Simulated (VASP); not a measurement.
# BaNbNO2 (P4/mmm) in VASP: further runs, part 2 of 2

VASP 6.6.1. Earlier steps stand in the parts before.

## Step 3: Single point, r2SCAN+U

Contents of POSCAR:

```
BaNbNO2
1.0
    4.1690000000      0.0000000000      0.0000000000
    0.0000000000      4.1690000000      0.0000000000
    0.0000000000      0.0000000000      4.1512100000
Ba Nb N O
1 1 1 2
Direct
    0.0000000000      0.0000000000      0.0000000000
    0.5000000000      0.5000000000      0.5000000000
    0.5000000000      0.5000000000      0.0000000000
    0.0000000000      0.5000000000      0.5000000000
    0.5000000000      0.0000000000      0.5000000000
```

Contents of INCAR.step1:

```
SYSTEM = BaNbNO2
ALGO = Normal ; EDIFF = 1E-4
ENCUT = 520 ; GGA = PE
ISMEAR = 0 ; LASPH = .TRUE.
LCHARG = .FALSE. ; LDAU = .TRUE.
LDAUJ = 0 0 0 0 ; LDAUL = -1 2 -1 -1
LDAUTYPE = 2 ; LDAUU = 0 6 0 0
LMAXMIX = 4 ; LREAL = .FALSE.
LWAVE = .TRUE. ; NBANDS = 28
NELM = 150 ; PREC = Accurate
SIGMA = 0.01
```

Contents of INCAR.step2:

```
SYSTEM = BaNbNO2
ALGO = Normal ; EDIFF = 1E-6
ENCUT = 520 ; ISIF = 2
ISMEAR = 0 ; ISTART = 1
LASPH = .TRUE. ; LCHARG = .FALSE.
LDAU = .TRUE. ; LDAUJ = 0 0 0 0
LDAUL = -1 2 -1 -1 ; LDAUPRINT = 1
LDAUTYPE = 2 ; LDAUU = 0 6 0 0
LMAXMIX = 4 ; LMIXTAU = .TRUE.
LREAL = .FALSE. ; LWAVE = .FALSE.
METAGGA = R2SCAN ; NBANDS = 28
NELM = 150 ; PREC = Accurate
SIGMA = 0.01
```

Contents of KPOINTS:

```
k-points
0
G
  6 6 6
  0 0 0
```

Potentials or basis: VASP PAW PBE potentials, release 64 (Ba_sv, Nb_sv, N, O).

The run is started by

```bash
$ cat potpaw_PBE.64/Ba_sv/POTCAR potpaw_PBE.64/Nb_sv/POTCAR potpaw_PBE.64/N/POTCAR potpaw_PBE.64/O/POTCAR > POTCAR
$ cp INCAR.step1 INCAR
$ mpirun -np 1 vasp_std > vasp.out
$ cp INCAR.step2 INCAR
$ mpirun -np 1 vasp_std > vasp.out
```

OUTCAR:

```text
SYSTEM = BaNbNO2
   EDIFF = 1E-6
   ENCUT = 520
   ISIF = 2
   ISMEAR = 0
   ISTART = 1
   LASPH = .TRUE.
   LREAL = .FALSE.
   METAGGA = R2SCAN
   NELM = 150
   PREC = Accurate

 ion  position               nearest neighbor table
   1  0.000  0.000  0.000-   4 2.94   5 2.94   4 2.94   5 2.94   4 2.94   4 2.94   5 2.94   5 2.94
                             3 2.95   3 2.95   3 2.95   3 2.95   2 3.61   2 3.61   2 3.61   2 3.61
   2  0.500  0.500  0.500-   3 2.08   3 2.08   5 2.08   4 2.08   5 2.08   4 2.08   1 3.61   1 3.61
                             1 3.61   1 3.61   1 3.61   1 3.61   1 3.61   1 3.61
   3  0.500  0.500  0.000-   2 2.08   2 2.08   1 2.95   1 2.95   1 2.95   1 2.95
   4  0.000  0.500  0.500-   2 2.08   2 2.08   1 2.94   1 2.94   1 2.94   1 2.94
   5  0.500  0.000  0.500-   2 2.08   2 2.08   1 2.94   1 2.94   1 2.94   1 2.94

  LATTYP: Found a simple tetragonal cell.
 ALAT       =     4.1690000000
 C/A-ratio  =     0.9957327896

  Lattice vectors:

 A1 = (   4.1690000000,   0.0000000000,   0.0000000000)
 A2 = (   0.0000000000,   4.1690000000,   0.0000000000)
 A3 = (   0.0000000000,   0.0000000000,   4.1512100000)

Analysis of symmetry for initial positions (statically):
=====================================================================
 Subroutine PRICEL returns:
 Original cell was already a primitive cell.

 Routine SETGRP: Setting up the symmetry group for a
 simple tetragonal supercell.

 Subroutine GETGRP returns: Found 16 space group operations
 (whereof 16 operations were pure point group operations)
 out of a pool of 16 trial point group operations.

The static configuration has the point symmetry D_4h.

Analysis of symmetry for dynamics (positions and initial velocities):
=====================================================================
 Subroutine PRICEL returns:
 Original cell was already a primitive cell.

 Routine SETGRP: Setting up the symmetry group for a
 simple tetragonal supercell.

 Subroutine GETGRP returns: Found 16 space group operations
 (whereof 16 operations were pure point group operations)
 out of a pool of 16 trial point group operations.

The dynamic configuration has the point symmetry D_4h.

 Subroutine INISYM returns: Found 16 space group operations
 (whereof 16 operations are pure point group operations),
 and found     1 'primitive' translations

----------------------------------------------------------------------------------------

                                     Primitive cell

  volume of cell :      72.1504

  direct lattice vectors                    reciprocal lattice vectors
     4.169000000  0.000000000  0.000000000     0.239865675  0.000000000  0.000000000
     0.000000000  4.169000000  0.000000000     0.000000000  0.239865675  0.000000000
     0.000000000  0.000000000  4.151210000     0.000000000  0.000000000  0.240893619

  length of vectors
     4.169000000  4.169000000  4.151210000     0.239865675  0.239865675  0.240893619

  position of ions in fractional coordinates (direct lattice)
[... 108 lines left out ...]
  Thomas-Fermi vector in A             =   2.472834
   LORBIT       =      0    0 simple, 1 ext, 2 COOP (PROOUT), +10 PAW based schemes
 LDA+U is selected, type is set to LDAUTYPE =  2
   angular momentum for each species LDAUL =    -1    2   -1   -1
   U (eV)           for each species LDAUU =   0.0  6.0  0.0  0.0
   J (eV)           for each species LDAUJ =   0.0  0.0  0.0  0.0
   METAGGA = R2SCAN    functional components
   LHFCALC =     F    Hartree Fock is set to
   AEXX    =    0.0000 exact exchange contribution
   IVDW    =     0    specifies the selected vdW correction
   LEPSILON=     F    determine dielectric tensor
   LRPA    =     F    only Hartree local field effects (RPA)
 non-spin polarized calculation
 Gauss-broadening in eV      SIGMA  =   0.01
  energy-cutoff  :      520.00
  volume of cell :       72.15
 maximum number of plane-waves:      1972
 NGX is ok and might be reduce to    32
   NGX = 15   NGY = 15   NGZ = 15

atom =   2  type =  2  l = 2

 onsite density matrix

spin component  1

  0.0780  0.0000  0.0000 -0.0000 -0.0000
  0.0000  0.1354  0.0000  0.0000  0.0000
  0.0000  0.0000  0.2487  0.0000 -0.0000
 -0.0000  0.0000  0.0000  0.1354  0.0000
 -0.0000  0.0000 -0.0000  0.0000  0.1729

spin component  2

  0.0780  0.0000  0.0000 -0.0000 -0.0000
  0.0000  0.1354  0.0000  0.0000  0.0000
  0.0000  0.0000  0.2487  0.0000 -0.0000
 -0.0000  0.0000  0.0000  0.1354  0.0000
 -0.0000  0.0000 -0.0000  0.0000  0.1729

 occupancies and eigenvectors

  o =  0.0780  v =  1.0000  0.0000  0.0000  0.0000  0.0000  0.0000  0.0000  0.0000  0.0000  0.0000      0.0000  0.0000  0.0000  0.0000  0.0000  0.0000  0.0000  0.0000  0.0000  0.0000
  o =  0.0780  v =  0.0000  0.0000  0.0000  0.0000  0.0000  1.0000  0.0000  0.0000  0.0000  0.0000      0.0000  0.0000  0.0000  0.0000  0.0000  0.0000  0.0000  0.0000  0.0000  0.0000
  o =  0.1354  v =  0.0000 -0.4578 -0.0000 -0.8891  0.0000  0.0000  0.0000  0.0000  0.0000  0.0000      0.0000  0.0000  0.0000  0.0000  0.0000  0.0000  0.0000  0.0000  0.0000  0.0000
  o =  0.1354  v =  0.0000  0.0000  0.0000  0.0000  0.0000  0.0000 -0.4578 -0.0000 -0.8891  0.0000      0.0000  0.0000  0.0000  0.0000  0.0000  0.0000  0.0000  0.0000  0.0000  0.0000
  o =  0.1354  v =  0.0000 -0.8891 -0.0000  0.4578 -0.0000  0.0000  0.0000  0.0000  0.0000  0.0000      0.0000  0.0000  0.0000  0.0000  0.0000  0.0000  0.0000  0.0000  0.0000  0.0000
  o =  0.1354  v =  0.0000  0.0000  0.0000  0.0000  0.0000  0.0000 -0.8891 -0.0000  0.4578 -0.0000      0.0000  0.0000  0.0000  0.0000  0.0000  0.0000  0.0000  0.0000  0.0000  0.0000
  o =  0.1729  v =  0.0000  0.0000  0.0000  0.0000  0.0000  0.0000  0.0000 -0.0000 -0.0000 -1.0000      0.0000  0.0000  0.0000  0.0000  0.0000  0.0000  0.0000  0.0000  0.0000  0.0000
  o =  0.1729  v =  0.0000  0.0000 -0.0000 -0.0000 -1.0000  0.0000  0.0000  0.0000  0.0000  0.0000      0.0000  0.0000  0.0000  0.0000  0.0000  0.0000  0.0000  0.0000  0.0000  0.0000
  o =  0.2487  v =  0.0000 -0.0000  1.0000 -0.0000 -0.0000  0.0000  0.0000  0.0000  0.0000  0.0000      0.0000  0.0000  0.0000  0.0000  0.0000  0.0000  0.0000  0.0000  0.0000  0.0000
  o =  0.2487  v =  0.0000  0.0000  0.0000  0.0000  0.0000  0.0000 -0.0000  1.0000 -0.0000 -0.0000      0.0000  0.0000  0.0000  0.0000  0.0000  0.0000  0.0000  0.0000  0.0000  0.0000

 number of electron      40.0000007 magnetization

 Free energy of the ion-electron system (eV)
  ---------------------------------------------------
  ext. energy  EPLUGINS =         0.00000000
  ---------------------------------------------------
  free energy    TOTEN  =       -80.35698082 eV

  energy without entropy =      -80.35698082  energy(sigma->0) =      -80.35698082

 E-fermi :   5.3596     XC(G=0): -11.6599

 val. band max:        5.2720748371   @ k =   0.0000   0.0000   0.0000
 cond. band min:       6.3988804460   @ k =   0.0000   0.0000   0.0000
 fundamental gap:      1.1268056090
 Fermi energy:         5.3596216220

 k-point     1 :       0.0000    0.0000    0.0000
  band No.  band energies     occupation
      1     -53.7695      2.00000
      2     -29.0592      2.00000
      3     -29.0592      2.00000
      4     -28.7198      2.00000
      5     -21.7213      2.00000
      6     -14.1319      2.00000
[... 733 lines left out ...]
     27      13.1366      0.00000
     28      13.2910      0.00000

 [... further k-points ...]

------------------------ aborting loop because EDIFF is reached ----------------------------------------

  FORCE on cell =-STRESS in cart. coord.  units (eV):
  Direction    XX          YY          ZZ          XY          YZ          ZX
  --------------------------------------------------------------------------------------
  -------------------------------------------------------------------------------------
  Total       -1.1664301     -1.1664301     -1.1347176      0.0000000     -0.0000000      0.0000000
  in kB      -25.9018521    -25.9018521    -25.1976403      0.0000000     -0.0000000      0.0000000
  external PRESSURE =     -25.6671148 kB  Pullay stress =       0.0000000 kB

 VOLUME and BASIS-vectors are now :
 -----------------------------------------------------------------------------
  energy-cutoff  :      520.00
  volume of cell :       72.15
      direct lattice vectors                 reciprocal lattice vectors
     4.169000000  0.000000000  0.000000000     0.239865675  0.000000000  0.000000000
     0.000000000  4.169000000  0.000000000     0.000000000  0.239865675  0.000000000
     0.000000000  0.000000000  4.151210000     0.000000000  0.000000000  0.240893619

 POSITION                                       TOTAL-FORCE (eV/Angst)
 -----------------------------------------------------------------------------------
      0.00000      0.00000      0.00000         0.000000      0.000000      0.000000
      2.08450      2.08450      2.07560         0.000000      0.000000      0.000000
      2.08450      2.08450      0.00000         0.000000      0.000000      0.000000
      0.00000      2.08450      2.07560         0.000000      0.000000      0.000000
      2.08450      0.00000      2.07560         0.000000      0.000000      0.000000
 -----------------------------------------------------------------------------------
    total drift:                                0.000000     -0.000000     -0.000000

  FREE ENERGIE OF THE ION-ELECTRON SYSTEM (eV)
  ---------------------------------------------------
  free  energy   TOTEN  =       -80.3569808155 eV

  energy  without entropy=      -80.3569808155  energy(sigma->0) =      -80.35698082
```

Run time: 93 s. Hardware: 1 thread of Intel Xeon 6975P-C (Granite Rapids), shared host; peak memory 0.25 GiB.

Results:

| Property | Result |
| --- | --- |
| Free energy | -80.3570 eV |
| Pressure | -2.6 GPa |
| Band gap on the k mesh | 1.13 eV |

Eigenvalues of the final occupation matrices:
| site | spin | trace | eigenvalues |
| --- | --- | --- | --- |
| site 2 d | 1 | 0.77 | 0.08 0.14 0.14 0.17 0.25 |
| site 2 d | 2 | 0.77 | 0.08 0.14 0.14 0.17 0.25 |

Caveat: the PAW data sets were made with another functional, which shifts forces and pressure a little; spin-orbit coupling is left out, which moves the levels of the heavy elements. A k mesh can miss the band edges.
